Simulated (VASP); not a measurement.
# MnSe: the relaxed cell at several levels, part 3 of 4

How close do the usual functionals, with and without dispersion, come to the cell of MnSe? LASPH is on for some levels and off for others; the table marks which. The start is a cell from a database of measured crystal structures.

VASP 6.6.1, plane waves and PAW; the level of theory is named at each step.

Still holding for the runs below: The cell holds one magnetic atom, so no antiferromagnetic order fits into it. Experiment finds antiferromagnetic order in this phase (below 130 K, arxiv:1410.6562), so this ferromagnetic run describes another state. The k-mesh is coarse for a metal.

So far. Step 4 (Relaxation with r2SCAN + rVV10, k-mesh 7×7×7): It ends at 20.19 Å³/atom, +0.3 % from the start, with -0.04 GPa left. The conventional cell has a = 5.446 Å. The largest moment is 4.50 μB. Step 5 (Relaxation with AM05, k-mesh 7×7×7): It ends at 18.20 Å³/atom, -9.6 % from the start, with -0.02 GPa left. The conventional cell has a = 5.261 Å. The largest moment is 4.04 μB.

The database entry behind the starting cell differs from later determinations by our own check (about 0.4 % short), so it need not match the best structure at ambient conditions.

## Step 6: Relaxation with vdW-DF-cx, k-mesh 7×7×7

This step: vdW-DF-cx, spin-polarised from a ferromagnetic start (one magnetic atom a cell); plane waves and PAW (Mn_pv, Se) (VASP 6.6.1).

vdW-DF-cx takes its exchange from the same plasmon model as its correlation.

File INCAR:

```
SYSTEM = MnSe
PREC = Accurate
ENCUT = 520
EDIFF = 1E-06
NELM = 100
ISMEAR = -1
SIGMA = 0.05
LREAL = .FALSE.
ALGO = Normal
GGA = CX
AGGAC = 0
LUSE_VDW = .TRUE.
LASPH = .TRUE.
NBANDS = 16
ISPIN = 2
MAGMOM = 4 0
LMAXMIX = 4
LORBIT = 11
LWAVE = .FALSE.
LCHARG = .FALSE.
KPAR = 2
IBRION = 2
NSW = 60
ISIF = 3
EDIFFG = -0.01
```

File POSCAR:

```
MnSe
1.0
    0.0000000000      2.7200000000      2.7200000000
    2.7200000000      0.0000000000      2.7200000000
    2.7200000000      2.7200000000      0.0000000000
Mn Se
1 1
Direct
    0.0000000000      0.0000000000      0.0000000000
    0.5000000000      0.5000000000      0.5000000000
```

File KPOINTS:

```
Automatic mesh
0
Gamma
7 7 7
0 0 0
```

PAW data sets: Mn_pv and Se (PBE family, release 64).

Launch:

```
> mpirun -np 2 vasp_std
```

Output:

```text
[banner, memory and clock lines left out]
running    2 mpi-ranks, on    1 nodes
[...]
[... a notice as in an earlier step ...]

 [... a notice as in an earlier step ...]

 LDA part: xc-table for (Slater+PW92), standard interpolation
 POSCAR, INCAR and KPOINTS ok, starting setup
[...]
entering main loop
       N       E                     dE             d eps       ncg     rms          rms(c)
DAV:   1     0.142528703354E+03    0.14253E+03   -0.10526E+04  1304   0.119E+03
DAV:   2    -0.372626806390E+01   -0.14625E+03   -0.13939E+03  1432   0.316E+02
DAV:   3    -0.942674716758E+01   -0.57005E+01   -0.56612E+01  1584   0.687E+01
DAV:   4    -0.948419581515E+01   -0.57449E-01   -0.57444E-01  1440   0.707E+00
[...]
DAV:  14    -0.857558731784E+01   -0.87068E-05   -0.51658E-06  1304   0.211E-02    0.479E-03
DAV:  15    -0.857558855094E+01   -0.12331E-05   -0.47695E-07   888   0.554E-03    0.185E-03
DAV:  16    -0.857558834247E+01    0.20846E-06   -0.40299E-08   640   0.197E-03
[...]
DAV:  10    -0.861969522644E+01    0.79091E-06   -0.88611E-07   896   0.891E-03
   2 F= -.86196952E+01 E0= -.86149759E+01  d E =-.441069E-01  mag=     4.4857
 trial-energy change:   -0.044107  1 .order   -0.043491   -0.082677   -0.004304
 step:   1.0523(harm=  1.0549)  dis= 0.00000  next Energy=    -8.619808 (dE=-0.442E-01)
[...]
N       E                     dE             d eps       ncg     rms          rms(c)
DAV:   1    -0.862481848379E+01   -0.51225E-02   -0.73284E-02  1280   0.384E+00    0.672E-01
DAV:   2    -0.862071217722E+01    0.41063E-02   -0.22372E-02  1280   0.238E+00    0.605E-01
DAV:   3    -0.861997068327E+01    0.74149E-03   -0.16742E-03  1288   0.679E-01    0.139E-01
DAV:   4    -0.861986132319E+01    0.10936E-03   -0.36962E-04  1400   0.118E-01    0.802E-02
DAV:   5    -0.861983821486E+01    0.23108E-04   -0.10023E-04  1344   0.113E-01    0.399E-02
DAV:   6    -0.861983541231E+01    0.28025E-05   -0.79442E-06  1432   0.273E-02    0.169E-02
DAV:   7    -0.861983402601E+01    0.13863E-05   -0.26026E-06  1352   0.167E-02    0.638E-03
DAV:   8    -0.861983388589E+01    0.14012E-06   -0.24671E-07   640   0.362E-03
   3 F= -.86198339E+01 E0= -.86151844E+01  d E =-.442455E-01  mag=     4.4740
[...]
reached required accuracy - stopping structural energy minimisation
```

The job ended after 2.3 min (2 MPI ranks of Intel Xeon Platinum 8488C (Sapphire Rapids), shared host; peak memory 0.74 GiB; 4.3 min of CPU time).

OUTCAR, selected parts (step 6):

```text
  Total       -0.0082549     -0.0082549     -0.0082549      0.0000000      0.0000000      0.0000000
  in kB       -0.3568811     -0.3568811     -0.3568811      0.0000000      0.0000000      0.0000000
  external PRESSURE =      -0.3568811 kB  Pullay stress =       0.0000000 kB

 POSITION                                       TOTAL-FORCE (eV/Angst)
 -----------------------------------------------------------------------------------
      0.00000      0.00000      0.00000        -0.000000     -0.000000      0.000000
      2.64620      2.64620      2.64620         0.000000      0.000000     -0.000000
 -----------------------------------------------------------------------------------
    total drift:                               -0.000000      0.000000      0.000000

  FREE ENERGIE OF THE ION-ELECTRON SYSTEM (eV)
  ---------------------------------------------------
  free  energy   TOTEN  =        -8.6198338859 eV

  energy  without entropy=       -8.6105349042  energy(sigma->0) =       -8.61518440

 magnetization (x)
# of ion       s       p       d       tot
------------------------------------------
    1        0.055   0.044   3.974   4.073
    2        0.025   0.035   0.018   0.078
--------------------------------------------------
tot          0.080   0.080   3.992   4.152

[... 2 parts as in an earlier step ...]

[... 2 further parts left out ...]
[key lines of the parts left out:]
E-fermi :   6.4257
```

Spin moment in the PAW sphere by atom:

```csv
atom,spin moment in the PAW sphere (μB)
Mn1,4.07
Se2,0.08
```

It ends at 18.53 Å³/atom, -7.9 % from the start, with -0.04 GPa left. The conventional cell has a = 5.292 Å. The largest moment is 4.07 μB.

## Step 7: Relaxation with BLYP + D3(BJ), k-mesh 7×7×7

This step: BLYP with D3(BJ), spin-polarised from a ferromagnetic start (one magnetic atom a cell); plane waves and PAW (Mn_pv, Se) (VASP 6.6.1).

BLYP comes from molecular chemistry and underbinds dense solids. A dispersion term adds the long-range attraction that semilocal functionals lack. D3 with Becke-Johnson damping keeps a finite attraction at short range.

Edit INCAR of step 6 so:

```diff
@@ -9,6 +9,12 @@
 ALGO = Normal
-GGA = CX
-AGGAC = 0
-LUSE_VDW = .TRUE.
-LASPH = .TRUE.
+GGA = B5
+ALDAX = 1
+AGGAX = 1
+AGGAC = 1
+ALDAC = 0
+IVDW = 12
+VDW_S6 = 1
+VDW_S8 = 2.6996
+VDW_A1 = 0.4298
+VDW_A2 = 4.2359
 NBANDS = 16
```

POSCAR is that of step 6.

KPOINTS is that of step 6.

Launch:

```
> mpirun -np 2 vasp_std
```

Output:

```text
[banner, memory and clock lines left out]
running    2 mpi-ranks, on    1 nodes
[...]
[... a notice as in an earlier step ...]

 LDA part: xc-table for (Slater(with rela. corr.)+VWN5), standard interpolation
 POSCAR, INCAR and KPOINTS ok, starting setup
[...]
entering main loop
       N       E                     dE             d eps       ncg     rms          rms(c)
DAV:   1     0.140587929551E+03    0.14059E+03   -0.10553E+04  1304   0.119E+03
DAV:   2    -0.669084175348E+01   -0.14728E+03   -0.14042E+03  1448   0.317E+02
DAV:   3    -0.124608989238E+02   -0.57701E+01   -0.57334E+01  1568   0.694E+01
DAV:   4    -0.125189222928E+02   -0.58023E-01   -0.58019E-01  1472   0.712E+00
[...]
DAV:  13    -0.116001127774E+02   -0.94735E-05   -0.17182E-05  1328   0.443E-02    0.310E-02
DAV:  14    -0.116001189445E+02   -0.61671E-05   -0.90669E-06  1320   0.303E-02    0.385E-03
DAV:  15    -0.116001191289E+02   -0.18447E-06   -0.90776E-07   904   0.631E-03
[...]
DAV:  10    -0.114661291980E+02   -0.21429E-05   -0.83235E-06  1328   0.292E-02    0.150E-02
DAV:  11    -0.114661294806E+02   -0.28260E-06   -0.44885E-06  1328   0.244E-02
   2 F= -.13620689E+02 E0= -.13615178E+02  d E =-.695913E-01  mag=     4.3686
 trial-energy change:   -0.069591  1 .order   -0.067924   -0.130021   -0.005828
 step:   1.0433(harm=  1.0469)  dis= 0.00000  next Energy=   -13.620815 (dE=-0.697E-01)
[...]
N       E                     dE             d eps       ncg     rms          rms(c)
DAV:   1    -0.114624085920E+02    0.37206E-02   -0.79707E-02  1280   0.403E+00    0.703E-01
DAV:   2    -0.114581047769E+02    0.43038E-02   -0.25287E-02  1280   0.254E+00    0.627E-01
DAV:   3    -0.114570233930E+02    0.10814E-02   -0.20404E-03  1296   0.768E-01    0.141E-01
DAV:   4    -0.114569094096E+02    0.11398E-03   -0.41766E-04  1384   0.117E-01    0.875E-02
DAV:   5    -0.114568842355E+02    0.25174E-04   -0.99474E-05  1352   0.119E-01    0.417E-02
DAV:   6    -0.114568789788E+02    0.52567E-05   -0.77964E-06  1392   0.257E-02    0.190E-02
DAV:   7    -0.114568781901E+02    0.78870E-06   -0.28090E-06  1328   0.160E-02
   3 F= -.13620835E+02 E0= -.13615177E+02  d E =-.697367E-01  mag=     4.3532
[...]
reached required accuracy - stopping structural energy minimisation
```

Wall time 51 s (2 MPI ranks); peak memory 0.4 GiB; 90 s of CPU time.

OUTCAR, selected parts (step 7):

```text
 Edisp (eV)   -2.15456

 Edisp (eV)   -2.16396

  Total      -0.01661    -0.01661    -0.01661     0.00000     0.00000    -0.00000
  in kB      -0.73304    -0.73304    -0.73304     0.00000     0.00000    -0.00000
  external pressure =       -0.73 kB  Pullay stress =        0.00 kB

 POSITION                                       TOTAL-FORCE (eV/Angst)
 -----------------------------------------------------------------------------------
      0.00000      0.00000      0.00000         0.000000     -0.000000      0.000000
      2.62825      2.62825      2.62825        -0.000000      0.000000     -0.000000
 -----------------------------------------------------------------------------------
    total drift:                               -0.000000      0.000000      0.000000

  FREE ENERGIE OF THE ION-ELECTRON SYSTEM (eV)
  ---------------------------------------------------
  free  energy   TOTEN  =       -13.6208345240 eV

  energy  without entropy=      -13.6095186499  energy(sigma->0) =      -13.61517659

 magnetization (x)
# of ion       s       p       d       tot
------------------------------------------
    1        0.051   0.039   3.890   3.981
    2        0.027   0.046   0.017   0.090
--------------------------------------------------
tot          0.079   0.085   3.908   4.071

[... 2 parts as in an earlier step ...]

[... 2 further parts left out ...]
[key lines of the parts left out:]
E-fermi :   7.1275
```

It ends at 18.16 Å³/atom, -9.8 % from the start, with -0.07 GPa left. The conventional cell has a = 5.256 Å. The largest moment is 3.98 μB.

## Step 8: Starting orbitals for the hybrid

This step: LDA, spin-polarised from a ferromagnetic start (one magnetic atom a cell); plane waves and PAW (Mn_pv, Se) (VASP 6.6.1).

A hybrid converges badly from random orbitals, so a cheap semilocal run writes a WAVECAR on the same mesh first.

File INCAR:

```
SYSTEM = MnSe
PREC = Accurate
ENCUT = 520
EDIFF = 1E-05
NELM = 100
ISMEAR = -1
SIGMA = 0.05
LREAL = .FALSE.
ALGO = Normal
GGA = CA
NBANDS = 16
ISPIN = 2
MAGMOM = 4 0
LMAXMIX = 4
LORBIT = 11
LWAVE = .TRUE.
LCHARG = .FALSE.
KPAR = 2
```

POSCAR is that of step 7.

File KPOINTS:

```
Automatic mesh
0
Gamma
5 5 5
0 0 0
```

Launch:

```
> mpirun -np 2 vasp_std
```

Output:

```text
[banner, memory and clock lines left out]
running    2 mpi-ranks, on    1 nodes
 distrk:  each k-point on    1 cores,    2 groups
 distr:  one band on    1 cores,    1 groups

 POSCAR found type information on POSCAR MnSe
 POSCAR found :  2 types and       2 ions
 [... a notice as in an earlier step ...]

 LDA part: xc-table for (Slater(with rela. corr.)+CA(PZ))
 , standard interpolation
 POSCAR, INCAR and KPOINTS ok, starting setup
 FFT: planning ... GRIDC
 FFT: planning ... GRID_SOFT
 FFT: planning ... GRID
 WAVECAR not read
 entering main loop
       N       E                     dE             d eps       ncg     rms          rms(c)
DAV:   1     0.131462411468E+03    0.13146E+03   -0.10497E+04   656   0.118E+03
DAV:   2    -0.974330643645E+01   -0.14121E+03   -0.13500E+03   720   0.313E+02
DAV:   3    -0.152077074654E+02   -0.54644E+01   -0.54408E+01   792   0.674E+01
DAV:   4    -0.152642047790E+02   -0.56497E-01   -0.56493E-01   736   0.710E+00
DAV:   5    -0.152651627019E+02   -0.95792E-03   -0.95792E-03   776   0.902E-01    0.913E+00
DAV:   6    -0.144396128731E+02    0.82555E+00   -0.86886E+00   664   0.362E+01    0.963E+00
DAV:   7    -0.141416321089E+02    0.29798E+00   -0.14847E+00   648   0.195E+01    0.434E+00
DAV:   8    -0.141432441679E+02   -0.16121E-02   -0.58625E-02   656   0.214E+00    0.255E+00
DAV:   9    -0.141264101586E+02    0.16834E-01   -0.39451E-02   784   0.229E+00    0.124E+00
DAV:  10    -0.141338274564E+02   -0.74173E-02   -0.12471E-02   664   0.122E+00    0.476E-01
DAV:  11    -0.141341574637E+02   -0.33001E-03   -0.23055E-03   760   0.440E-01    0.158E-01
DAV:  12    -0.141342506259E+02   -0.93162E-04   -0.80320E-04   712   0.189E-01    0.511E-02
DAV:  13    -0.141342554643E+02   -0.48384E-05   -0.31694E-05   520   0.410E-02
   1 F= -.14134255E+02 E0= -.14126995E+02  d E =-.145210E-01  mag=     4.4219
 writing wavefunctions
```

Wall time 12 s (2 MPI ranks); peak memory 0.29 GiB; 14 s of CPU time.

OUTCAR, selected parts (step 8):

```text
   k-points           NKPTS =     10   k-points in BZ     NKDIM =     10   number of bands    NBANDS=     16

   NELECT =      19.0000    total number of electrons

 E-fermi :   5.2684

 spin component 1
 k-point     1 :       0.0000    0.0000    0.0000
  band No.  band energies     occupation
    ...
      8       2.2796      1.00000
      9       2.2796      1.00000
     10       3.8426      1.00000
     11       3.8426      1.00000
     12       3.8426      1.00000
     13       6.3789      0.00000
     14      13.7041      0.00000
     15      13.7041      0.00000
     16      13.7041      0.00000

 k-point     2 :       0.2000    0.0000    0.0000
  band No.  band energies     occupation
    ...
      8       2.3689      1.00000
      9       2.3689      1.00000
     10       2.8411      1.00000
     11       4.6932      0.99999
     12       4.6932      0.99999
     13       8.2476      0.00000
     14      11.9741      0.00000
     15      12.6387      0.00000
     16      12.6387      0.00000

  Total       -2.5291210     -2.5291210     -2.5291210      0.0000000      0.0000000      0.0000000
  in kB     -100.6800627   -100.6800627   -100.6800627      0.0000000      0.0000000      0.0000000
  external PRESSURE =    -100.6800627 kB  Pullay stress =       0.0000000 kB

 POSITION                                       TOTAL-FORCE (eV/Angst)
 -----------------------------------------------------------------------------------
      0.00000      0.00000      0.00000        -0.000000     -0.000000     -0.000000
      2.72000      2.72000      2.72000         0.000000      0.000000      0.000000
 -----------------------------------------------------------------------------------
    total drift:                               -0.000000      0.000000      0.000000

  FREE ENERGIE OF THE ION-ELECTRON SYSTEM (eV)
  ---------------------------------------------------
  free  energy   TOTEN  =       -14.1342554643 eV

  energy  without entropy=      -14.1197345079  energy(sigma->0) =      -14.12699499

 magnetization (x)
# of ion       s       p       d       tot
------------------------------------------
    1        0.046   0.034   3.948   4.028
    2        0.021   0.036   0.013   0.071
--------------------------------------------------
tot          0.067   0.070   3.961   4.099

[... 5 parts as in an earlier step ...]

[... 16 further parts left out ...]
```

At this level the cell is under a tension of 10.1 GPa, so at these settings it is away from equilibrium.

Numbers from this step:

| Item | Value |
| --- | --- |
| SCF cycles | 13 |
| irreducible k-points | 10 |
| free energy (TOTEN) | -14.13 eV |
| energy at zero smearing | -14.13 eV |
| Fermi energy | 5.268 eV |
| pressure | -10.07 GPa |
| moment of the cell, from the last line of the log | 4.422 μB |

Spin moment in the PAW sphere by atom:

```csv
atom,spin moment in the PAW sphere (μB)
Mn1,4.03
Se2,0.07
```

(Part 3 of 4 ends here.)

[Lines on the potential files, build, host, timing and source positions are cut from VASP's logs without a mark.]

[Logs are printed without paths, hosts, clocks, repeated set-up lines and the standing remarks that a program may print on its own settings, such as how far it seeks lower states.]

[Hosts, paths, dates, database ids (printed as entryN), source tags and the programs' standing remarks are cut or masked in the printed files.]

[A measured line is paired with the nearest computed mode of its activity, which favours agreement.]

[In band tables of VASP the shares of atoms and orbitals are scaled to a sum of 1 inside the atoms' spheres.]
